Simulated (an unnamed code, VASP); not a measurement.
# Cross-check of Y3GaC between VASP and the unnamed code

One calculation is typed for both programs; each brings its own data sets. How far apart do they land? The cell is taken from a series of runs on this material, whose earlier steps may have relaxed, scaled, displaced or heated it; both programs get it as it stands.

Calculated with the unnamed code; plane waves, with VASP 6.6.1 beside it; PBEsol.

**1. Set-up**

It takes space group Pm-3m (No. 221, cubic). Conventional cell: a = 4.806 Å, b = 4.806 Å, c = 4.806 Å, α = 90.00°, β = 90.00°, γ = 90.00°. Y has 2 C at 2.40 Å and 8 Y at 3.40 Å and 4 Ga at 3.40 Å nearest. Ga has 12 Y at 3.40 Å nearest. Nearest to C lie 6 Y at 2.40 Å. Farther neighbours are not listed.

Coordinates:

```cif
data_structure
_symmetry_space_group_name_H-M 'Pm-3m'
_symmetry_Int_Tables_number 221
_cell_length_a 4.8063
_cell_length_b 4.8063
_cell_length_c 4.8063
_cell_angle_alpha 90.000
_cell_angle_beta 90.000
_cell_angle_gamma 90.000
_cell_volume 111.03
loop_
_atom_site_label
_atom_site_type_symbol
_atom_site_symmetry_multiplicity
_atom_site_Wyckoff_symbol
_atom_site_fract_x
_atom_site_fract_y
_atom_site_fract_z
_atom_site_occupancy
Y1 Y 3 c 0.50000 0.00000 0.50000 1
Ga1 Ga 1 a 0.00000 0.00000 0.00000 1
C1 C 1 b 0.50000 0.50000 0.50000 1
```

**2. VASP: zone-centre phonons, PBEsol**

Second derivatives magnify differences that forces hide, and they need a tight electronic threshold.

Lines of VASP's logs that name or quote its potential files are left out.

INCAR reads:

```
SYSTEM = Y3GaC
PREC = Accurate
ENCUT = 600
EDIFF = 1E-08
NELM = 120
ISMEAR = 1
SIGMA = 0.2
LREAL = .FALSE.
ALGO = Normal
GGA = PS
NBANDS = 31
LASPH = .TRUE.
LORBIT = 11
LWAVE = .FALSE.
LCHARG = .FALSE.
ISIF = 2
IBRION = 8
GGA_COMPAT = .FALSE.
KPAR = 2
```

POSCAR reads:

```
Y3GaC
1.0
    4.8062686968      0.0000000000      0.0000000000
    0.0000000000      4.8062686968      0.0000000000
    0.0000000000      0.0000000000      4.8062686968
Y Ga C
3 1 1
Direct
    0.5000000000      0.0000000000      0.5000000000
    0.5000000000      0.5000000000      0.0000000000
    0.0000000000      0.5000000000      0.5000000000
    0.0000000000      0.0000000000      0.0000000000
    0.5000000000      0.5000000000      0.5000000000
```

KPOINTS reads:

```
Automatic mesh
0
Gamma
8 8 8
0 0 0
```

Potentials, in the order of the species: Y_sv, Ga_d and C (PBE family, release 64).

Run with:

```sh
$ mpirun -np 2 vasp_std
```

Numbers of over 12 decimals in the logs are rounded to 6 here.

The program printed:

```text
[banner, memory and clock lines left out]
running    2 mpi-ranks, on    1 nodes
 distrk:  each k-point on    1 cores,    2 groups
 distr:  one band on    1 cores,    1 groups

 POSCAR found type information on POSCAR Y GaC
 POSCAR found :  3 types and       5 ions
|                                                                             |
|               ----> ADVICE to this user running VASP <----                  |
|                                                                             |
|     You enforced a specific xc type in the INCAR file but a different       |
|     [... a line on the potential file left out ...]
|     I HOPE YOU KNOW WHAT YOU ARE DOING!                                     |
|                                                                             |

 LDA part: xc-table for (Slater+PW92), standard interpolation
 POSCAR, INCAR and KPOINTS ok, starting setup
 FFT: planning ... GRIDC
 FFT: planning ... GRID_SOFT
 FFT: planning ... GRID
 WAVECAR not read
 entering main loop
       N       E                     dE             d eps       ncg     rms          rms(c)
DAV:   1     0.411861168435E+03    0.41186E+03   -0.26417E+04  2353   0.209E+03
DAV:   2     0.138080253823E+02   -0.39805E+03   -0.38405E+03  2261   0.528E+02
DAV:   3    -0.386203346152E+02   -0.52428E+02   -0.50767E+02  3345   0.130E+02
DAV:   4    -0.424070584117E+02   -0.37867E+01   -0.37440E+01  2955   0.300E+01
DAV:   5    -0.426787059462E+02   -0.27165E+00   -0.27126E+00  3346   0.744E+00    0.543E+01
DAV:   6    -0.361063574133E+02    0.65723E+01   -0.35964E+01  2524   0.190E+01    0.459E+01
DAV:   7    -0.360574182223E+02    0.48939E-01   -0.37888E+00  2859   0.700E+00    0.274E+01
DAV:   8    -0.360603274680E+02   -0.29092E-02   -0.59187E-01  3004   0.415E+00    0.467E+00
DAV:   9    -0.360443510283E+02    0.15976E-01   -0.14778E-01  2799   0.167E+00    0.129E+00
DAV:  10    -0.360423861491E+02    0.19649E-02   -0.18756E-02  2847   0.677E-01    0.412E-01
DAV:  11    -0.360423967889E+02   -0.10640E-04   -0.19278E-03  2978   0.249E-01    0.824E-02
DAV:  12    -0.360422945728E+02    0.10222E-03   -0.42355E-04  3103   0.864E-02    0.396E-02
DAV:  13    -0.360423018815E+02   -0.73087E-05   -0.73040E-05  3201   0.373E-02    0.364E-02
DAV:  14    -0.360422986424E+02    0.32391E-05   -0.12929E-05  2775   0.172E-02    0.228E-02
DAV:  15    -0.360422981381E+02    0.50425E-06   -0.13991E-06  2871   0.619E-03    0.195E-03
DAV:  16    -0.360422980140E+02    0.12413E-06   -0.33262E-07  2469   0.186E-03    0.182E-03
DAV:  17    -0.360422979827E+02    0.31265E-07   -0.28425E-08  2053   0.906E-04    0.315E-04
DAV:  18    -0.360422979985E+02   -0.15750E-07   -0.24155E-09  1652   0.337E-04    0.154E-04
DAV:  19    -0.360422980013E+02   -0.28376E-08   -0.87947E-10  1589   0.200E-04
   1 F= -.36042298E+02 E0= -.36048318E+02  d E =0.180590E-01
 Linear response reoptimize wavefunctions to high precision
DAV:   1    -0.360422980011E+02    0.19008E-09   -0.41501E-10  1645   0.143E-04
DAV:   2    -0.360422980012E+02   -0.23647E-10   -0.23031E-10  1617   0.976E-05
 Linear response DOF=           4
 Linear response progress:
  Degree of freedom:   1/  4
       N       E                     dE             d eps       ncg     rms          rms(c)
RMM:   1    -0.306828189720E+00   -0.30683E+00    0.42127E+00 10038   0.803E+00
RMM:   2    -0.295603803264E+00    0.11224E-01   -0.15451E-01 15201   0.146E+00    0.181E-01
RMM:   3    -0.298495469656E+00   -0.28917E-02   -0.24497E-02 17060   0.496E-01    0.843E-02
RMM:   4    -0.299788771397E+00   -0.12933E-02   -0.56194E-03 18267   0.208E-01    0.310E-02
RMM:   6    -0.299872355135E+00    0.13580E-03   -0.32114E-04 18839   0.481E-02    0.531E-03
RMM:   7    -0.299840561813E+00    0.31793E-04   -0.14560E-04 19902   0.276E-02    0.224E-03
RMM:   8    -0.299827557320E+00    0.13004E-04   -0.77530E-05 20357   0.169E-02    0.257E-03
RMM:   9    -0.299823919619E+00    0.36377E-05   -0.46379E-05 20450   0.111E-02    0.278E-03
RMM:  10    -0.299837855604E+00   -0.13936E-04   -0.32624E-05 18190   0.860E-03    0.102E-02
RMM:  11    -0.299825290880E+00    0.12565E-04   -0.22968E-05 17344   0.717E-03    0.253E-03
RMM:  12    -0.299827652431E+00   -0.23616E-05   -0.18863E-05 19591   0.490E-03    0.200E-03
RMM:  13    -0.299828111651E+00   -0.45922E-06   -0.14448E-05 20392   0.373E-03    0.250E-03
RMM:  14    -0.299828126530E+00   -0.14879E-07   -0.11884E-05 20423   0.296E-03    0.299E-03
RMM:  15    -0.299828462362E+00   -0.33583E-06   -0.96254E-06 18781   0.252E-03    0.266E-03
RMM:  16    -0.299828900932E+00   -0.43857E-06   -0.82202E-06 20531   0.210E-03    0.288E-03
 first order change of Fermi-energy  -0.14885E-03
 force on displaced ion       1 direction 1 :  -3.613   0.000   0.000
 Linear response progress:
  Degree of freedom:   2/  4
       N       E                     dE             d eps       ncg     rms          rms(c)
RMM:   1    -0.291798292055E+00   -0.29180E+00    0.51262E+00  6441   0.813E+00
RMM:   2    -0.271553853380E+00    0.20244E-01   -0.16434E-01  9109   0.138E+00    0.575E-01
RMM:   3    -0.272975480463E+00   -0.14216E-02   -0.20616E-02 10014   0.452E-01    0.426E-01
RMM:   4    -0.274294021666E+00   -0.13185E-02   -0.55035E-03 10432   0.223E-01    0.594E-02
RMM:   5    -0.274325691129E+00   -0.31669E-04   -0.12507E-03 10617   0.920E-02    0.470E-02
RMM:   6    -0.274166579174E+00    0.15911E-03   -0.31462E-04 11326   0.474E-02    0.229E-02
RMM:   7    -0.274067299750E+00    0.99279E-04   -0.10104E-04 11662   0.246E-02    0.472E-03
RMM:   8    -0.274040044339E+00    0.27255E-04   -0.38355E-05 11762   0.140E-02    0.204E-03
RMM:   9    -0.274000578215E+00    0.39466E-04   -0.19880E-05 11848   0.870E-03    0.143E-03
RMM:  10    -0.274010527320E+00   -0.99491E-05   -0.10308E-05 12009   0.547E-03    0.313E-04
RMM:  11    -0.274011099648E+00   -0.57233E-06   -0.79048E-06 12407   0.365E-03    0.469E-04
RMM:  12    -0.274017422656E+00   -0.63230E-05   -0.57501E-06 11472   0.265E-03    0.103E-03
RMM:  13    -0.274018079431E+00   -0.65677E-06   -0.53118E-06 12012   0.193E-03    0.119E-03
RMM:  14    -0.274019627085E+00   -0.15477E-05   -0.52829E-06 11730   0.150E-03    0.142E-03
RMM:  15    -0.274016767331E+00    0.28598E-05   -0.31740E-06 10942   0.129E-03    0.121E-03
RMM:  16    -0.274021734170E+00   -0.49668E-05   -0.31213E-06 10685   0.128E-03    0.181E-03
RMM:  17    -0.274024030676E+00   -0.22965E-05   -0.25098E-06 10916   0.101E-03    0.219E-03
RMM:  18    -0.274024787852E+00   -0.75718E-06   -0.28683E-06 11376   0.764E-04    0.239E-03
RMM:  19    -0.274027042058E+00   -0.22542E-05   -0.22764E-06 10889   0.714E-04    0.273E-03
RMM:  20    -0.274026919353E+00    0.12270E-06   -0.24087E-06 11469   0.548E-04    0.274E-03
RMM:  21    -0.274026488981E+00    0.43037E-06   -0.18981E-06 11034   0.486E-04    0.275E-03
 first order change of Fermi-energy  -0.32720E-03
 force on displaced ion       1 direction 2 :   0.000 -10.922   0.000
 Linear response progress:
  Degree of freedom:   3/  4
       N       E                     dE             d eps       ncg     rms          rms(c)
RMM:   1    -0.169594111734E+00   -0.16959E+00    0.60959E-02  5934   0.546E+00
RMM:   2    -0.167851987067E+00    0.17421E-02   -0.32900E-02  8375   0.694E-01    0.979E-02
RMM:   3    -0.167495566031E+00    0.35642E-03   -0.64291E-03  9269   0.238E-01    0.728E-02
RMM:   4    -0.167569147144E+00   -0.73581E-04   -0.11258E-03  9991   0.827E-02    0.370E-02
RMM:   5    -0.167627201858E+00   -0.58055E-04   -0.22205E-04 10290   0.427E-02    0.844E-03
RMM:   6    -0.167633809323E+00   -0.66075E-05   -0.68824E-05 11046   0.224E-02    0.202E-03
RMM:   7    -0.167621007801E+00    0.12802E-04   -0.21850E-05 11409   0.114E-02    0.155E-03
RMM:   8    -0.167614857575E+00    0.61502E-05   -0.73824E-06 11455   0.626E-03    0.799E-04
RMM:   9    -0.167615481853E+00   -0.62428E-06   -0.28915E-06 11648   0.377E-03    0.529E-04
RMM:  10    -0.167613980204E+00    0.15016E-05   -0.13450E-06 11368   0.233E-03    0.222E-04
RMM:  11    -0.167614274043E+00   -0.29384E-06   -0.50496E-07 11925   0.147E-03    0.187E-04
RMM:  12    -0.167613639561E+00    0.63448E-06   -0.26199E-07 11740   0.933E-04    0.615E-05
RMM:  13    -0.167613770051E+00   -0.13049E-06   -0.85016E-08 12147   0.608E-04    0.876E-05
RMM:  14    -0.167613685041E+00    0.85010E-07   -0.15018E-08 12032   0.416E-04    0.681E-05
RMM:  15    -0.167613661942E+00    0.23099E-07   -0.95436E-08 12466   0.297E-04    0.758E-05
RMM:  16    -0.167613675062E+00   -0.13120E-07   -0.86675E-08 11960   0.223E-04    0.831E-05
RMM:  17    -0.167613495539E+00    0.17952E-06   -0.43072E-08 11008   0.188E-04    0.346E-05
RMM:  18    -0.167613465101E+00    0.30438E-07   -0.49952E-08 11293   0.153E-04    0.314E-05
RMM:  19    -0.167613384065E+00    0.81036E-07   -0.63821E-08 11197   0.134E-04    0.966E-06
RMM:  20    -0.167613356879E+00    0.27186E-07   -0.21420E-08 11744   0.116E-04    0.272E-06
RMM:  21    -0.167613385858E+00   -0.28979E-07   -0.61242E-08 11301   0.106E-04    0.107E-05
RMM:  22    -0.167613385531E+00    0.32647E-09   -0.47154E-08 10403   0.980E-05    0.122E-05
 first order change of Fermi-energy   0.90699E-04
 force on displaced ion       4 direction 1 :  -1.893  -0.000  -0.000
 Linear response progress:
  Degree of freedom:   4/  4
       N       E                     dE             d eps       ncg     rms          rms(c)
RMM:   1    -0.130567961133E+00   -0.13057E+00   -0.28071E-02  9518   0.111E+00
RMM:   2    -0.124255835000E+00    0.63121E-02   -0.13464E-02 10035   0.282E-01    0.788E-01
RMM:   3    -0.124210973925E+00    0.44861E-04   -0.40750E-03  8955   0.193E-01    0.336E-01
RMM:   4    -0.125024107711E+00   -0.81313E-03   -0.15080E-03  9619   0.107E-01    0.505E-02
RMM:   5    -0.125101180921E+00   -0.77073E-04   -0.28931E-04  9399   0.515E-02    0.215E-02
RMM:   6    -0.125161929386E+00   -0.60748E-04   -0.90134E-05  9959   0.239E-02    0.147E-02
RMM:   7    -0.125105805845E+00    0.56124E-04   -0.31772E-05 10072   0.131E-02    0.498E-03
RMM:   8    -0.125131041488E+00   -0.25236E-04   -0.12001E-05 10877   0.690E-03    0.208E-03
RMM:   9    -0.125133433875E+00   -0.23924E-05   -0.29677E-06 11314   0.358E-03    0.102E-03
RMM:  10    -0.125136833634E+00   -0.33998E-05    0.62666E-07 11429   0.208E-03    0.247E-04
RMM:  11    -0.125135877406E+00    0.95623E-06    0.18009E-06 11236   0.122E-03    0.458E-04
RMM:  12    -0.125136914090E+00   -0.10367E-05   -0.17127E-06 11029   0.887E-04    0.300E-04
RMM:  13    -0.125136005514E+00    0.90858E-06   -0.37254E-07 11061   0.591E-04    0.260E-04
RMM:  14    -0.125136194722E+00   -0.18921E-06   -0.15948E-06 11727   0.414E-04    0.146E-04
[...]
RMM:  37    -0.125136549914E+00   -0.43671E-09   -0.32807E-07  6193   0.736E-05    0.902E-07
RMM:  38    -0.125136549761E+00    0.15277E-09   -0.48026E-07  6161   0.734E-05    0.132E-06
RMM:  39    -0.125136550290E+00   -0.52887E-09   -0.32798E-07  6161   0.731E-05    0.126E-06
RMM:  40    -0.125136550135E+00    0.15518E-09   -0.32091E-07  6080   0.723E-05    0.164E-06
RMM:  41    -0.125136549590E+00    0.54498E-09   -0.39531E-07  6060   0.726E-05    0.155E-06
RMM:  42    -0.125136549143E+00    0.44710E-09   -0.26493E-07  6012   0.726E-05    0.166E-06
RMM:  43    -0.125136548779E+00    0.36401E-09   -0.43449E-07  5986   0.720E-05    0.190E-06
RMM:  44    -0.125136549779E+00   -0.10002E-08   -0.25643E-07  5938   0.723E-05    0.173E-06
 first order change of Fermi-energy   0.96186E-03
 force on displaced ion       5 direction 1 :  -3.618  -0.000   0.000
 Linear response finished
```

[end of part 1 of 2]

[Lines on the potential files, build, host, timing and source positions are cut from VASP's logs without a mark.]

[Logs are printed without paths, hosts, clocks, repeated set-up lines and the standing remarks that a program may print on its own settings, such as how far it seeks lower states.]

[Hosts, paths, dates, database ids (printed as entryN), source tags and the programs' standing remarks are cut or masked in the printed files.]

[VASP runs that did not converge can be left out without a line of their own.]
